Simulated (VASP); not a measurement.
# SrAg2Sn2 (I4/mmm) in VASP: single point with r2SCAN

Aim: the single point of SrAg2Sn2 with r2SCAN.

All numbers are computed with VASP 6.6.1; they aren't measurements. Logs are shortened: lines on timing, memory, paths and dates and some standing lists are left out, and cuts for length are marked.

### 1 The cell of the first run

The structure is tetragonal, space group I4/mmm (No. 139). The conventional cell has a = 4.699 Å, b = 4.699 Å, c = 11.632 Å, α = 90.00°, β = 90.00°, γ = 90.00°. Sr (site symmetry 4/mmm) has 10 Sn at 3.61 to 4.41 Å and 8 Ag at 3.74 Å and 4 Sr at 4.70 Å within 4.7 Å. Ag (site symmetry -4m2) has 4 Sn at 2.79 Å and 4 Ag at 3.32 Å and 4 Sr at 3.74 Å within 3.8 Å. Sn (site symmetry 4mm) has 4 Ag at 2.79 Å and 1 Sn at 2.82 Å and 4 Sr at 3.61 Å within 3.7 Å.

### 2 Single point, r2SCAN

Contents of POSCAR:

```
SrAg2Sn2
1.0
   -2.3496381008      2.3496381008      5.8160369502
    2.3496381008     -2.3496381008      5.8160369502
    2.3496381008      2.3496381008     -5.8160369502
Sr Ag Sn
1 2 2
Direct
    0.0000000000      0.0000000000      0.0000000000
    0.7500000000      0.2500000000      0.5000000000
    0.2500000000      0.7500000000      0.5000000000
    0.3787391518      0.3787391518      0.0000000000
    0.6212608482      0.6212608482      0.0000000000
```

Contents of INCAR.step1:

```
PREC     = Accurate       # precision mode
ENCUT    = 520            # plane-wave cutoff, eV
ISMEAR   = -1             # smearing method
SIGMA    = 0.1            # smearing width, eV
LREAL    = False          # projectors in reciprocal space
LASPH    = True           # aspherical terms in the spheres
NELM     = 60             # most SCF steps
NBANDS   = 38             # bands
GGA      = PE             # functional
ALGO     = Normal         # electronic algorithm
EDIFF    = 1E-4           # SCF threshold, eV
LWAVE    = True           # write WAVECAR
LCHARG   = False          # write CHGCAR
```

Contents of INCAR.step2:

```
PREC     = Accurate       # precision mode
ENCUT    = 520            # plane-wave cutoff, eV
EDIFF    = 1E-6           # SCF threshold, eV
ISMEAR   = -1             # smearing method
SIGMA    = 0.1            # smearing width, eV
LREAL    = False          # projectors in reciprocal space
LASPH    = True           # aspherical terms in the spheres
NELM     = 60             # most SCF steps
ALGO     = Normal         # electronic algorithm
ISIF     = 2              # what is computed and relaxed
LWAVE    = False          # write WAVECAR
LCHARG   = False          # write CHGCAR
METAGGA  = R2SCAN         # meta-GGA
LMIXTAU  = True         
NBANDS   = 38             # bands
ISTART   = 1
```

Contents of KPOINTS:

```
regular mesh
0
Gamma
  8 8 8
```

Potentials or basis: VASP PAW PBE potentials, release 64 (Sr_sv, Ag, Sn_d).

Command:

```console
$ cat potpaw_PBE.64/Sr_sv/POTCAR potpaw_PBE.64/Ag/POTCAR potpaw_PBE.64/Sn_d/POTCAR > POTCAR
$ cp INCAR.step1 INCAR
$ mpirun -np 1 vasp_std > vasp.out
$ cp INCAR.step2 INCAR
$ mpirun -np 1 vasp_std > vasp.out
```

OUTCAR:

```text
PREC = Accurate
   ENCUT = 520
   EDIFF = 1E-6
   ISMEAR = -1
   LREAL = False
   LASPH = True
   NELM = 60
   ISIF = 2
   METAGGA = R2SCAN
   ISTART = 1

 ion  position               nearest neighbor table
   1  0.000  0.000  0.000-   5 3.61   5 3.61   5 3.61   4 3.61   5 3.61   4 3.61   4 3.61   4 3.61
                             2 3.74   3 3.74   2 3.74   3 3.74   2 3.74   2 3.74   3 3.74   3 3.74
   2  0.750  0.250  0.500-   4 2.79   5 2.79   4 2.79   5 2.79   3 3.32   3 3.32   3 3.32   3 3.32
                             1 3.74   1 3.74   1 3.74   1 3.74
   3  0.250  0.750  0.500-   4 2.79   5 2.79   4 2.79   5 2.79   2 3.32   2 3.32   2 3.32   2 3.32
                             1 3.74   1 3.74   1 3.74   1 3.74
   4  0.379  0.379  0.000-   3 2.79   2 2.79   2 2.79   3 2.79   5 2.82   1 3.61   1 3.61   1 3.61
                             1 3.61   1 4.41
   5  0.621  0.621  0.000-   3 2.79   2 2.79   2 2.79   3 2.79   4 2.82   1 3.61   1 3.61   1 3.61
                             1 3.61   1 4.41

  LATTYP: Found a body centered tetragonal cell.
 ALAT       =     4.6992762016
 C/A-ratio  =     2.4752905344

  Lattice vectors:

 A1 = (  -2.3496381008,   2.3496381008,   5.8160369502)
 A2 = (   2.3496381008,  -2.3496381008,   5.8160369502)
 A3 = (   2.3496381008,   2.3496381008,  -5.8160369502)

Analysis of symmetry for initial positions (statically):
=====================================================================
 Subroutine PRICEL returns:
 Original cell was already a primitive cell.

 Routine SETGRP: Setting up the symmetry group for a
 body centered tetragonal supercell.

 Subroutine GETGRP returns: Found 16 space group operations
 (whereof 16 operations were pure point group operations)
 out of a pool of 16 trial point group operations.

The static configuration has the point symmetry D_4h.

Analysis of symmetry for dynamics (positions and initial velocities):
=====================================================================
 Subroutine PRICEL returns:
 Original cell was already a primitive cell.

 Routine SETGRP: Setting up the symmetry group for a
 body centered tetragonal supercell.

 Subroutine GETGRP returns: Found 16 space group operations
 (whereof 16 operations were pure point group operations)
 out of a pool of 16 trial point group operations.

The dynamic configuration has the point symmetry D_4h.

 Subroutine INISYM returns: Found 16 space group operations
 (whereof 16 operations are pure point group operations),
 and found     1 'primitive' translations

----------------------------------------------------------------------------------------

                                     Primitive cell

  volume of cell :     128.4367

  direct lattice vectors                    reciprocal lattice vectors
    -2.349638101  2.349638101  5.816036950     0.000000000  0.212798728  0.085969192
     2.349638101 -2.349638101  5.816036950     0.212798728  0.000000000  0.085969192
     2.349638101  2.349638101 -5.816036950     0.212798728  0.212798728  0.000000000

  length of vectors
     6.698349365  6.698349365  6.698349365     0.229508172  0.229508172  0.300942848

  position of ions in fractional coordinates (direct lattice)
     0.000000000  0.000000000  0.000000000
     0.750000000  0.250000000  0.500000000
     0.250000000  0.750000000  0.500000000
     0.378739152  0.378739152  0.000000000
     0.621260848  0.621260848  0.000000000

  ion indices of the primitive-cell ions
   primitive index   ion index
                 1           1
                 2           2
                 3           3
                 4           4
                 5           5

----------------------------------------------------------------------------------------

 KPOINTS: regular mesh

Automatic generation of k-mesh.
 Grid dimensions read from file:
 generate k-points for:    8    8    8

 Generating k-lattice:

  Cartesian coordinates                     Fractional coordinates (reciprocal lattice)
     0.000000000  0.026599841  0.010746149     0.125000000  0.000000000 -0.000000000
     0.026599841  0.000000000  0.010746149     0.000000000  0.125000000 -0.000000000
     0.026599841  0.026599841  0.000000000     0.000000000  0.000000000  0.125000000

  Length of vectors
     0.028688521  0.028688521  0.037617856

  Shift w.r.t. Gamma in fractional coordinates (k-lattice)
     0.000000000  0.000000000  0.000000000

 Subroutine IBZKPT returns following result:
 ===========================================

 Found     59 irreducible k-points:

 Following reciprocal coordinates:
            Coordinates               Weight
  0.000000  0.000000  0.000000      1.000000
  0.125000 -0.000000  0.000000      8.000000
  0.250000 -0.000000  0.000000      8.000000
  0.375000 -0.000000  0.000000      8.000000
  0.500000 -0.000000  0.000000      4.000000
  0.125000  0.125000  0.000000      8.000000
[... 16 lines left out ...]
  0.250000  0.125000  0.125000     16.000000
  0.375000  0.125000  0.125000      8.000000
 [... further k-points ...]
   k-points           NKPTS =     59   k-points in BZ     NKDIM =     59   number of bands    NBANDS=     38
   number of dos      NEDOS =    301   number of ions     NIONS =      5
   total plane-waves  NPLWV = 125000
   dimension x,y,z NGX =    50 NGY =   50 NGZ =   50
   dimension x,y,z NGXF=   100 NGYF=  100 NGZF=  100
   ions per type =               1   2   2
   NGX,Y,Z   is equivalent  to a cutoff of  12.41, 12.41, 12.41 a.u.
   NGXF,Y,Z  is equivalent  to a cutoff of  24.82, 24.82, 24.82 a.u.
 SYSTEM =  unknown system
   PREC   = accura    normal or accurate (medium, high low for compatibility)
   ISTART =      1    job   : 0-new  1-cont  2-samecut
   ICHARG =      0    charge: 1-file 2-atom 10-const
   ISPIN  =      1    spin polarized calculation?
   LNONCOLLINEAR =      F non collinear calculations
   LSORBIT =      F    spin-orbit coupling
   LASPH  =      T    aspherical Exc in radial PAW
   ENCUT  =  520.0 eV  38.22 Ry    6.18 a.u.  12.45 12.45 12.45*2*pi/ulx,y,z
   NELM   =     60;   NELMIN=  2; NELMDL=  0     # of ELM steps
   EDIFF  = 0.1E-05   stopping-criterion for ELM
   LREAL  =      F    real-space projection
   EDIFFG = 0.1E-04   stopping-criterion for IOM
   NSW    =      0    number of steps for IOM
   IBRION =     -1    ionic relax: 0-MD 1-quasi-New 2-CG
   NFREE  =      0    steps in history (QN), initial steepest desc. (CG)
   ISIF   =      2    stress and relaxation
   ISYM   =      2    0-nonsym 1-usesym 2-fastsym
   POTIM  = 0.5000    time-step for ionic-motion
   TEBEG  =    0.0;   TEEND  =   0.0 temperature during run
   PSTRESS=    0.0 pullay stress
   NELECT =      60.0000    total number of electrons
   NUPDOWN=      -1.0000    fix difference up-down
   EMIN   =  10.00;   EMAX   =-10.00  energy-range for DOS
   EFERMI =   0.00;   METHOD = LEGACY
   ISMEAR =    -1;   SIGMA  =   0.10  broadening in eV -4-tet -1-fermi 0-gaus
   EFERMI_NEDOS =   21; number of points for ismear=-14 and -15
   IALGO  =     38    algorithm
   IMIX   =      4    mixing-type and parameters
     AMIX     =   0.40;   BMIX     =  1.00
     AMIX_MAG =   1.60;   BMIX_MAG =  1.00
  volume/ion in A,a.u.               =      25.69       173.35
  Fermi-wavevector in a.u.,A,eV,Ry     =   1.270269  2.400460 21.954119  1.613582
  Thomas-Fermi vector in A             =   2.403265
   LORBIT       =      0    0 simple, 1 ext, 2 COOP (PROOUT), +10 PAW based schemes
   METAGGA = R2SCAN    functional components
   LHFCALC =     F    Hartree Fock is set to
   AEXX    =    0.0000 exact exchange contribution
   IVDW    =     0    specifies the selected vdW correction
   LEPSILON=     F    determine dielectric tensor
   LRPA    =     F    only Hartree local field effects (RPA)
 non-spin polarized calculation
  energy-cutoff  :      520.00
  volume of cell :      128.44
 maximum number of plane-waves:      3493
 NGX is ok and might be reduce to    50
   NGX = 25   NGY = 25   NGZ = 25

 number of electron      60.0000000 magnetization

 Free energy of the ion-electron system (eV)
  ---------------------------------------------------
  ext. energy  EPLUGINS =         0.00000000
  ---------------------------------------------------
  free energy    TOTEN  =      -109.25357486 eV

  energy without entropy =     -109.19598529  energy(sigma->0) =     -109.22478008

 E-fermi :   6.1865     XC(G=0): -10.8796

 val. band max:        6.1858299296   @ k =   0.3750   0.1250   0.0000
 cond. band min:       6.1970633986   @ k =   0.5000   0.5000   0.2500
 fundamental gap:      0.0112334690
 Fermi energy:         6.1865156394

 k-point     1 :       0.0000    0.0000    0.0000
  band No.  band energies     occupation
      1     -30.9787      2.00000
      2     -15.7684      2.00000
      3     -15.6421      2.00000
      4     -15.6420      2.00000
      5     -15.5501      2.00000
      6     -15.5369      2.00000
[... 30 lines left out ...]
     37      11.1591      0.00000
     38      11.9169      0.00000

 k-point     2 :       0.1250   -0.0000    0.0000
  band No.  band energies     occupation
      1     -30.9785      2.00000
      2     -15.7683      2.00000
      3     -15.6428      2.00000
      4     -15.6423      2.00000
      5     -15.5499      2.00000
      6     -15.5360      2.00000
[... 30 lines left out ...]
     37      11.1484      0.00000
     38      11.7588      0.00000

 k-point     3 :       0.2500   -0.0000    0.0000
  band No.  band energies     occupation
      1     -30.9780      2.00000
      2     -15.7682      2.00000
      3     -15.6446      2.00000
      4     -15.6428      2.00000
      5     -15.5493      2.00000
      6     -15.5339      2.00000
[... 30 lines left out ...]
     37      11.1928      0.00000
[... 781 lines left out ...]
 k-point    23 :       0.2500    0.1250    0.1250
  band No.  band energies     occupation
      1     -30.9768      2.00000
      2     -15.7674      2.00000
      3     -15.6476      2.00000
      4     -15.6461      2.00000
      5     -15.5464      2.00000
      6     -15.5321      2.00000
[... 30 lines left out ...]
     37      11.4473      0.00000
     38      11.7306      0.00000

 k-point    24 :       0.3750    0.1250    0.1250
  band No.  band energies     occupation
      1     -30.9767      2.00000
      2     -15.7673      2.00000
      3     -15.6484      2.00000
      4     -15.6466      2.00000
      5     -15.5460      2.00000
      6     -15.5319      2.00000
[... 30 lines left out ...]
     37      11.4163      0.00000
     38      12.1058      0.00000

 [... further k-points ...]

------------------------ aborting loop because EDIFF is reached ----------------------------------------

  FORCE on cell =-STRESS in cart. coord.  units (eV):
  Direction    XX          YY          ZZ          XY          YZ          ZX
  --------------------------------------------------------------------------------------
  -------------------------------------------------------------------------------------
  Total        0.0137192      0.0137192     -0.0269485      0.0000000      0.0000000     -0.0000000
  in kB        0.1711397      0.1711397     -0.3361672      0.0000000      0.0000000     -0.0000000
  external PRESSURE =       0.0020374 kB  Pullay stress =       0.0000000 kB

 VOLUME and BASIS-vectors are now :
 -----------------------------------------------------------------------------
  energy-cutoff  :      520.00
  volume of cell :      128.44
      direct lattice vectors                 reciprocal lattice vectors
    -2.349638101  2.349638101  5.816036950     0.000000000  0.212798728  0.085969192
     2.349638101 -2.349638101  5.816036950     0.212798728  0.000000000  0.085969192
     2.349638101  2.349638101 -5.816036950     0.212798728  0.212798728  0.000000000

 POSITION                                       TOTAL-FORCE (eV/Angst)
 -----------------------------------------------------------------------------------
      0.00000      0.00000      0.00000         0.000000      0.000000      0.000000
      0.00000      2.34964      2.90802         0.000000      0.000000     -0.000000
      2.34964      0.00000      2.90802         0.000000      0.000000      0.000000
      0.00000      0.00000      4.40552        -0.000000     -0.000000     -0.007508
      0.00000      0.00000      7.22655        -0.000000     -0.000000      0.007508
 -----------------------------------------------------------------------------------
    total drift:                               -0.000000     -0.000000      0.000000

  FREE ENERGIE OF THE ION-ELECTRON SYSTEM (eV)
  ---------------------------------------------------
  free  energy   TOTEN  =      -109.2535748573 eV

  energy  without entropy=     -109.1959852932  energy(sigma->0) =     -109.22478008
```

Wall time 23 min (1 thread of Intel Xeon Platinum 8488C (Sapphire Rapids), shared host); peak memory 0.57 GiB.

What came out:

| Item | Value |
| --- | --- |
| Free energy | -109.2536 eV |
| Pressure | 0.0 GPa |
| Largest force | 0.008 eV/Å |
| Band gap on the k mesh | zero (bands 30 and 31 overlap by 2.67 eV) |

Forces on the atoms (eV/Å):
```
Sr   0.000  0.000  0.000
Ag   0.000  0.000  0.000
Ag   0.000  0.000  0.000
Sn   0.000  0.000 -0.008
Sn   0.000  0.000  0.008
```

Levels at points of the mesh, in eV from the Fermi level:
```csv
k point,band 26,band 27,band 28,band 29,band 30,band 31,band 32,band 33,band 34,band 35
"(0.00, 0.00, 0.00)",-4.08,-3.31,-0.82,-0.82,0.88,0.88,1.13,2.29,3.13,3.49
"(0.50, 0.00, 0.00)",-4.82,-3.57,-2.79,-0.43,0.47,1.57,1.64,2.89,3.17,3.40
"(0.50, 0.50, 0.00)",-4.18,-2.87,-2.54,-2.47,-1.98,-0.93,1.99,3.26,3.41,4.80
"(0.50, 0.50, 0.50)",-4.08,-1.31,-1.31,0.39,0.77,1.90,2.10,2.51,2.51,3.98
```

Caveat: the PAW data sets were made with another functional, which shifts forces and pressure a little; spin-orbit coupling is left out, which moves the levels of the heavy elements.
